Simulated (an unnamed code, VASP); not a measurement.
# GaP in two plane-wave programs, part 2 of 2

One calculation is typed for both programs; each brings its own data sets. How far apart do they land? The cell is taken from a series of runs on this material, whose earlier steps may have relaxed, scaled, displaced or heated it; both programs get it as it stands.

VASP 6.6.1 and the unnamed code.

So far: Set-up; the unnamed code: zone-centre phonons, r2SCAN.

## Step 3: VASP: zone-centre phonons, r2SCAN

Level of this step: r2SCAN; plane waves and PAW (Ga_d, P) (VASP).

The same cell, functional and mesh now go to VASP, with its own data sets.

Lines of VASP's logs that name or quote its potential files are left out.

File INCAR:

```
SYSTEM = GaP
PREC = Accurate
ENCUT = 550
EDIFF = 1E-08
NELM = 120
ISMEAR = 0
SIGMA = 0.01
LREAL = .FALSE.
ALGO = Normal
METAGGA = R2SCAN
LASPH = .TRUE.
NBANDS = 24
LORBIT = 11
LWAVE = .FALSE.
LCHARG = .FALSE.
ISIF = 2
IBRION = 6
NFREE = 2
POTIM = 0.015
NSW = 1
GGA_COMPAT = .FALSE.
EFERMI = MIDGAP
LMIXTAU = .TRUE.
KPAR = 2
```

File POSCAR:

```
GaP
1.0
    3.8420910549      0.0000000000      0.0000000000
   -1.9210455275      3.3273484572      0.0000000000
    0.0000000000      0.0000000000      6.3363763841
Ga P
2 2
Direct
    0.6666666667      0.3333333333      0.5000950957
    0.3333333333      0.6666666667      0.0000950957
    0.6666666667      0.3333333333      0.8739049043
    0.3333333333      0.6666666667      0.3739049043
```

File KPOINTS:

```
Automatic mesh
0
Gamma
9 9 4
0 0 0
```

Potentials, in the order of the species: Ga_d and P (PBE family, release 64).

Command:

```bash
> mpirun -np 2 vasp_std
```

Numbers of over 12 decimals in the logs are rounded to 6 here.

Output:

```text
[banner, memory and clock lines left out]
running    2 mpi-ranks, on    1 nodes
 distrk:  each k-point on    1 cores,    2 groups
 distr:  one band on    1 cores,    1 groups

 POSCAR found type information on POSCAR GaP
 POSCAR found :  2 types and       4 ions
|                                                                             |
|               ----> ADVICE to this user running VASP <----                  |
|                                                                             |
|     You enforced a specific xc type in the INCAR file but a different       |
|     [... a line on the potential file left out ...]
|     I HOPE YOU KNOW WHAT YOU ARE DOING!                                     |
|                                                                             |

 LDA part: xc-table for (None), standard interpolation
 POSCAR, INCAR and KPOINTS ok, starting setup
 FFT: planning ... GRIDC
 FFT: planning ... GRID_SOFT
 FFT: planning ... GRID
 WAVECAR not read
 entering main loop
       N       E                     dE             d eps       ncg     rms          rms(c)
DAV:   1     0.224863437050E+03    0.22486E+03   -0.18675E+04  1736   0.239E+03
DAV:   2    -0.195915267606E+02   -0.24445E+03   -0.23761E+03  1912   0.499E+02
DAV:   3    -0.466168393199E+02   -0.27025E+02   -0.26645E+02  2088   0.128E+02
DAV:   4    -0.474292897925E+02   -0.81245E+00   -0.81097E+00  2176   0.243E+01
DAV:   5    -0.474503314483E+02   -0.21042E-01   -0.21039E-01  2264   0.339E+00    0.686E+00
DAV:   6    -0.445539673800E+02    0.28964E+01   -0.14915E+00  2392   0.198E+01    0.436E+00
DAV:   7    -0.418337510625E+02    0.27202E+01   -0.67212E-01  1832   0.681E+00    0.221E+00
DAV:   8    -0.429331279261E+02   -0.10994E+01   -0.10779E+00  1808   0.605E+00    0.757E-01
DAV:   9    -0.427836180105E+02    0.14951E+00   -0.97163E-02  1768   0.268E+00    0.619E-01
DAV:  10    -0.428132579576E+02   -0.29640E-01   -0.36717E-02  1840   0.153E+00    0.318E-01
DAV:  11    -0.428742989151E+02   -0.61041E-01   -0.11413E-01  1728   0.241E+00    0.866E-02
DAV:  12    -0.428875218867E+02   -0.13223E-01   -0.84743E-03  2024   0.821E-01    0.149E-01
DAV:  13    -0.428675813671E+02    0.19941E-01   -0.26578E-02  1736   0.124E+00    0.124E-01
DAV:  14    -0.428887718652E+02   -0.21190E-01   -0.11942E-02  1744   0.767E-01    0.391E-02
[...]
DAV:  21    -0.428897715315E+02   -0.13535E-05   -0.93347E-07  1848   0.668E-03    0.127E-03
DAV:  22    -0.428897718445E+02   -0.31305E-06   -0.61501E-07  2048   0.509E-03    0.895E-04
DAV:  23    -0.428897717601E+02    0.84454E-07   -0.62853E-08  1928   0.219E-03    0.120E-03
DAV:  24    -0.428897718623E+02   -0.10219E-06   -0.38034E-09  1232   0.569E-04    0.664E-04
DAV:  25    -0.428897718740E+02   -0.11752E-07   -0.35489E-09   976   0.647E-04    0.192E-04
DAV:  26    -0.428897719080E+02   -0.34017E-07   -0.22092E-09   872   0.342E-04    0.352E-05
DAV:  27    -0.428897718918E+02    0.16220E-07   -0.14106E-09   864   0.264E-04    0.940E-05
DAV:  28    -0.428897718897E+02    0.21591E-08   -0.45736E-10   864   0.164E-04
   1 F= -.42889772E+02 E0= -.42889772E+02  d E =0.000000E+00
[... from here on, the cycles between the ionic steps are left out ...]
   3 F= -.42888576E+02 E0= -.42888576E+02  d E =0.000000E+00
   4 F= -.42888208E+02 E0= -.42888208E+02  d E =0.000000E+00
   5 F= -.42888305E+02 E0= -.42888305E+02  d E =0.000000E+00
   6 F= -.42888600E+02 E0= -.42888600E+02  d E =0.000000E+00
   7 F= -.42888600E+02 E0= -.42888600E+02  d E =0.000000E+00
   8 F= -.42888312E+02 E0= -.42888312E+02  d E =0.000000E+00
 Finite differences progress:
  Degree of freedom:   4/  4
  Displacement:        1/  2
  Total:               7/  8
 bond charge predicted
       N       E                     dE             d eps       ncg     rms          rms(c)
DAV:   1    -0.428842562425E+02    0.40555E-02   -0.41693E-01  2168   0.278E+00    0.173E-01
DAV:   2    -0.428879198655E+02   -0.36636E-02   -0.31576E-02  2760   0.133E+00    0.993E-02
DAV:   3    -0.428882579395E+02   -0.33807E-03   -0.12864E-03  2608   0.344E-01    0.559E-02
DAV:   4    -0.428882816580E+02   -0.23719E-04   -0.24584E-04  2912   0.115E-01    0.237E-02
DAV:   5    -0.428882849905E+02   -0.33325E-05   -0.55687E-05  2680   0.116E-01    0.955E-03
DAV:   6    -0.428882849282E+02    0.62242E-07   -0.65845E-05  2680   0.744E-02    0.103E-02
DAV:   7    -0.428883055969E+02   -0.20669E-04   -0.12198E-05  2352   0.471E-02    0.522E-03
DAV:   8    -0.428883063707E+02   -0.77383E-06   -0.10636E-06  2696   0.102E-02    0.115E-03
DAV:   9    -0.428883066235E+02   -0.25278E-06   -0.84830E-07  2224   0.992E-03    0.624E-04
DAV:  10    -0.428883066488E+02   -0.25375E-07   -0.88582E-08  2056   0.366E-03    0.596E-04
DAV:  11    -0.428883066525E+02   -0.36580E-08   -0.59484E-09  1648   0.135E-03
   9 F= -.42888307E+02 E0= -.42888307E+02  d E =0.000000E+00
 Finite differences progress:
  Degree of freedom:   4/  4
  Displacement:        2/  2
  Total:               8/  8
```

OUTCAR, selected parts (step 3):

```text
ion  position               nearest neighbor table
   1  0.667  0.333  0.500-   4 2.36   4 2.36   4 2.36   3 2.37
   2  0.333  0.667  0.000-   3 2.36   3 2.36   3 2.36   4 2.37
   3  0.667  0.333  0.874-   2 2.36   2 2.36   2 2.36   1 2.37
   4  0.333  0.667  0.374-   1 2.36   1 2.36   1 2.36   2 2.37

  LATTYP: Found a hexagonal cell.
 ALAT       =     3.8420910549
 C/A-ratio  =     1.6491999522

 Subroutine GETGRP returns: Found 12 space group operations
 (whereof  6 operations were pure point group operations)

The static configuration has the point symmetry C_3v.
 The point group associated with its full space group is C_6v.

 Found     36 irreducible k-points:

   k-points           NKPTS =     36   k-points in BZ     NKDIM =     36   number of bands    NBANDS=     24

   dimension x,y,z NGX =    30 NGY =   30 NGZ =   48
   dimension x,y,z NGXF=    60 NGYF=   60 NGZF=   96

   ENCUT  =  550.0 eV  40.42 Ry    6.36 a.u.   7.35  7.35 12.12*2*pi/ulx,y,z

   NELECT =      36.0000    total number of electrons

 k-points in reciprocal lattice and weights: Automatic mesh
   0.00000000  0.00000000  0.00000000       0.003
   0.11111111  0.00000000  0.00000000       0.019
   0.22222222  0.00000000  0.00000000       0.019
   0.33333333  0.00000000  0.00000000       0.019
   0.44444444  0.00000000  0.00000000       0.019
   0.11111111  0.11111111  0.00000000       0.019
   0.22222222  0.11111111  0.00000000       0.037
   0.33333333  0.11111111  0.00000000       0.037
   0.44444444  0.11111111  0.00000000       0.019
[...]
0.33333333  0.22222222  0.50000000       0.037
   0.33333333  0.33333333  0.50000000       0.006

 average (electrostatic) potential at core
       1 -70.2013       2 -70.1903       3 -86.4484       4 -86.4638

 E-fermi :   5.4459

 k-point     1 :       0.0000    0.0000    0.0000
  band No.  band energies     occupation
    ...
     14       3.2693      2.00000
     15       3.2693      2.00000
     16       4.3388      2.00000
     17       4.5759      2.00000
     18       4.5759      2.00000
     19       6.3159      0.00000
     20       6.9081      0.00000
     21       8.4986      0.00000
     22       8.4986      0.00000
     23       8.9198      0.00000
    ...

 k-point     2 :       0.1111    0.0000    0.0000
  band No.  band energies     occupation
    ...
     14       2.2735      2.00000
     15       3.0044      2.00000
     16       3.5225      2.00000
     17       4.1702      2.00000
     18       4.4018      2.00000
     19       7.0421      0.00000
     20       7.4897      0.00000
     21       8.4687      0.00000
     22       8.8136      0.00000
     23       9.2792      0.00000
    ...

 k-point     3 :       0.2222    0.0000    0.0000
  band No.  band energies     occupation
    ...
     14       0.7890      2.00000
     15       1.8064      2.00000
     16       2.4719      2.00000
     17       3.6391      2.00000
     18       3.9897      2.00000
     19       6.9584      0.00000
     20       7.9998      0.00000
     21       9.2756      0.00000
     22       9.3748      0.00000
     23       9.4692      0.00000
    ...

  Total       -0.0931993     -0.0931993      0.1120682      0.0000000      0.0000000      0.0000000
  in kB       -1.8433857     -1.8433857      2.2165937      0.0000000      0.0000000      0.0000000
  external PRESSURE =      -0.4900593 kB  Pullay stress =       0.0000000 kB

  energy-cutoff  :      550.00
  volume of cell :       81.00
      direct lattice vectors                 reciprocal lattice vectors
     3.842091055  0.000000000  0.000000000     0.260274935  0.150269804  0.000000000
    -1.921045528  3.327348457  0.000000000     0.000000000  0.300539608  0.000000000
     0.000000000  0.000000000  6.336376384     0.000000000  0.000000000  0.157818908

 POSITION                                       TOTAL-FORCE (eV/Angst)
 -----------------------------------------------------------------------------------
      1.92105      1.10912      3.16879         0.000000     -0.000000     -0.090942
     -0.00000      2.21823      0.00060         0.000000     -0.000000     -0.065262
      1.92105      1.10912      5.52239        -0.000000      0.000000      0.199241
     -0.00000      2.21823      2.36920        -0.000000      0.000000     -0.043037
 -----------------------------------------------------------------------------------
    total drift:                                0.000000      0.000001     -0.005635

  FREE ENERGIE OF THE ION-ELECTRON SYSTEM (eV)
  ---------------------------------------------------
  free  energy   TOTEN  =       -42.8883066525 eV

  energy  without entropy=      -42.8883066525  energy(sigma->0) =      -42.88830665

 Eigenvectors and eigenvalues of the dynamical matrix
 ----------------------------------------------------

   1 f  =   11.246166 THz    70.661747 2PiTHz  375.131730 cm-1    46.510386 meV
             X         Y         Z           dx          dy          dz
      1.921046  1.109116  3.168791    -0.000000    0.000000   -0.080550
     -0.000000  2.218232  0.000603    -0.000000    0.000000    0.080550
      1.921046  1.109116  5.537390     0.000000   -0.000000    0.702504
     -0.000000  2.218232  2.369202     0.000000   -0.000000   -0.702504

   2 f  =   10.862690 THz    68.252296 2PiTHz  362.340344 cm-1    44.924457 meV
             X         Y         Z           dx          dy          dz
      1.921046  1.109116  3.168791     0.269446   -0.289821    0.000000
     -0.000000  2.218232  0.000603     0.269446   -0.289821    0.000000
      1.921046  1.109116  5.537390    -0.399008    0.429180   -0.000000
     -0.000000  2.218232  2.369202    -0.399008    0.429180   -0.000000

   3 f  =   10.862690 THz    68.252296 2PiTHz  362.340344 cm-1    44.924457 meV
             X         Y         Z           dx          dy          dz
      1.921046  1.109116  3.168791    -0.289821   -0.269446    0.000000
     -0.000000  2.218232  0.000603    -0.289821   -0.269446    0.000000
      1.921046  1.109116  5.537390     0.429180    0.399008   -0.000000
     -0.000000  2.218232  2.369202     0.429180    0.399008   -0.000000

   4 f  =   10.805772 THz    67.894671 2PiTHz  360.441771 cm-1    44.689064 meV
             X         Y         Z           dx          dy          dz
      1.921046  1.109116  3.168791    -0.000000    0.000000    0.399422
     -0.000000  2.218232  0.000603    -0.000000    0.000000    0.399422
      1.921046  1.109116  5.537390     0.000000   -0.000000   -0.583491
     -0.000000  2.218232  2.369202     0.000000   -0.000000   -0.583491

   5 f  =   10.546027 THz    66.262643 2PiTHz  351.777600 cm-1    43.614844 meV
             X         Y         Z           dx          dy          dz
      1.921046  1.109116  3.168791     0.249842   -0.268735   -0.000000
     -0.000000  2.218232  0.000603    -0.249842    0.268735   -0.000000
      1.921046  1.109116  5.537390     0.411566   -0.442689    0.000000
     -0.000000  2.218232  2.369202    -0.411566    0.442689    0.000000

   6 f  =   10.546027 THz    66.262643 2PiTHz  351.777600 cm-1    43.614844 meV
             X         Y         Z           dx          dy          dz
      1.921046  1.109116  3.168791    -0.268735   -0.249842   -0.000000
     -0.000000  2.218232  0.000603     0.268735    0.249842   -0.000000
      1.921046  1.109116  5.537390    -0.442689   -0.411566    0.000000
     -0.000000  2.218232  2.369202     0.442689    0.411566    0.000000

   7 f  =    7.304974 THz    45.898506 2PiTHz  243.667705 cm-1    30.210932 meV
             X         Y         Z           dx          dy          dz
      1.921046  1.109116  3.168791    -0.000000    0.000000   -0.702504
     -0.000000  2.218232  0.000603     0.000000   -0.000000    0.702504
      1.921046  1.109116  5.537390    -0.000000    0.000000   -0.080550
     -0.000000  2.218232  2.369202     0.000000   -0.000000    0.080550

   8 f  =    2.742045 THz    17.228776 2PiTHz   91.464772 cm-1    11.340181 meV
             X         Y         Z           dx          dy          dz
      1.921046  1.109116  3.168791    -0.411543    0.442710    0.000000
     -0.000000  2.218232  0.000603     0.411543   -0.442710    0.000000
      1.921046  1.109116  5.537390     0.249828   -0.268748    0.000000
     -0.000000  2.218232  2.369202    -0.249828    0.268748    0.000000

   9 f  =    2.742045 THz    17.228776 2PiTHz   91.464772 cm-1    11.340181 meV
             X         Y         Z           dx          dy          dz
      1.921046  1.109116  3.168791    -0.442710   -0.411543   -0.000000
     -0.000000  2.218232  0.000603     0.442710    0.411543   -0.000000
      1.921046  1.109116  5.537390     0.268748    0.249828   -0.000000
     -0.000000  2.218232  2.369202    -0.268748   -0.249828   -0.000000

  10 f/i=    0.065730 THz     0.412994 2PiTHz    2.192520 cm-1     0.271838 meV
             X         Y         Z           dx          dy          dz
      1.921046  1.109116  3.168791     0.400472    0.427814    0.000000
     -0.000000  2.218232  0.000603     0.400472    0.427814    0.000000
      1.921046  1.109116  5.537390     0.270435    0.288899    0.000000
     -0.000000  2.218232  2.369202     0.270435    0.288899    0.000000

  11 f/i=    0.065730 THz     0.412994 2PiTHz    2.192520 cm-1     0.271838 meV
             X         Y         Z           dx          dy          dz
      1.921046  1.109116  3.168791    -0.427814    0.400472    0.000000
     -0.000000  2.218232  0.000603    -0.427814    0.400472    0.000000
      1.921046  1.109116  5.537390    -0.288899    0.270435    0.000000
     -0.000000  2.218232  2.369202    -0.288899    0.270435    0.000000

  12 f/i=    0.133729 THz     0.840241 2PiTHz    4.460704 cm-1     0.553057 meV
             X         Y         Z           dx          dy          dz
      1.921046  1.109116  3.168791    -0.000000    0.000000   -0.583491
     -0.000000  2.218232  0.000603    -0.000000    0.000000   -0.583491
      1.921046  1.109116  5.537390    -0.000000    0.000000   -0.399422
     -0.000000  2.218232  2.369202    -0.000000    0.000000   -0.399422

 ELASTIC MODULI CONTR FROM IONIC RELAXATION (kBar)
 Direction    XX          YY          ZZ          XY          YZ          ZX
 --------------------------------------------------------------------------------
 XX        -276.2897    130.7352    126.2384      0.0000     -0.0000      0.0000
 YY         130.7352   -276.2897    126.2384      0.0000      0.0000     -0.0000
 ZZ         126.2384    126.2384   -218.9714     -0.0000      0.0000     -0.0000
 XY           0.0000      0.0000     -0.0000   -203.5125     -0.0000     -0.0000
 YZ          -0.0000      0.0000      0.0000     -0.0000    -93.7820      0.0000
 ZX           0.0000     -0.0000     -0.0000     -0.0000      0.0000    -93.7823
 --------------------------------------------------------------------------------

 total charge
# of ion       s       p       d       tot
------------------------------------------
    1        0.830   0.845  10.018  11.693
    2        0.830   0.845  10.018  11.693
    3        1.008   1.542   0.000   2.550
    4        1.008   1.542   0.000   2.550
--------------------------------------------------
tot          3.675   4.775  20.036  28.486

[... 3 further parts left out ...]
```

CONTCAR:

```
GaP
   1.00000000000000
     3.8420910549000000    0.0000000000000000    0.0000000000000000
    -1.9210455275000000    3.3273484571999998    0.0000000000000000
     0.0000000000000000    0.0000000000000000    6.3363763841000003
  Ga              P
     2     2
Direct
     0.6666666667000030    0.3333333332999970    0.5000950956999972
     0.3333333332999970    0.6666666667000030    0.0000950956999972
     0.6666666667000029    0.3333333332999970    0.8715376206838228
     0.3333333332999970    0.6666666667000030    0.3739049042999980
```

The last energy, forces, stress and levels in OUTCAR belong to the last displaced cell, not to the cell of POSCAR.

Levels, forces or a CONTCAR printed for this step are those of its last displaced cell, not of the structure at rest.

## Step 4: Comparison

Known differences besides the potentials themselves: VASP keeps PBE cores, the unnamed code makes them for the functional; fixed occupations in the unnamed code, narrow Gaussian smearing in VASP; the cutoff is 500 eV in the unnamed code and 550 eV in VASP; VASP uses finite displacements, the unnamed code perturbation theory. Total energies have different zeros and are not compared.

Compared:

| quantity | unnamed code | VASP | difference |
| --- | --- | --- | --- |
| optical mode 1 to 2 (cm⁻¹) | 81.8 | 91.5 | -10.54 % |
| optical mode 3 (cm⁻¹) | 233.6 | 243.7 | -4.14 % |
| optical mode 4 to 5 (cm⁻¹) | 350.9 | 351.8 | -0.25 % |
| optical mode 6 (cm⁻¹) | 357.2 | 360.4 | -0.89 % |
| optical mode 7 to 8 (cm⁻¹) | 360.4 | 362.3 | -0.52 % |
| optical mode 9 (cm⁻¹) | 375.0 | 375.1 | -0.05 % |

Modes are paired by rising frequency, not by their patterns, so a pair may set unlike modes beside each other; they are those without the splitting of longitudinal modes.

## Step 5: Summary of results

```json
{
  "r.m.s. difference of the optical zone-centre modes, each program's sorted by frequency (zone-centre phonons, r2SCAN)": "5.8 cm⁻¹",
  "difference in optical mode 1 to 2 (zone-centre phonons, r2SCAN)": "-10.5 %"
}
```

In words: The r.m.s. difference of the optical zone-centre modes, each program's sorted by frequency is 5.8 cm⁻¹ (zone-centre phonons, r2SCAN). Among the rows given in per cent, the largest difference of the zone-centre phonons, r2SCAN pair is in optical mode 1 to 2, -10.5 %. What causes the difference of the zone-centre phonons, r2SCAN pair stays open here. How closely two codes agree says nothing of how well the functional describes the real material.

[Lines on the potential files, build, host, timing and source positions are cut from VASP's logs without a mark.]

[Logs are printed without paths, hosts, clocks, repeated set-up lines and the standing remarks that a program may print on its own settings, such as how far it seeks lower states.]

[Hosts, paths, dates, database ids (printed as entryN), source tags and the programs' standing remarks are cut or masked in the printed files.]

[VASP runs that did not converge can be left out without a line of their own.]
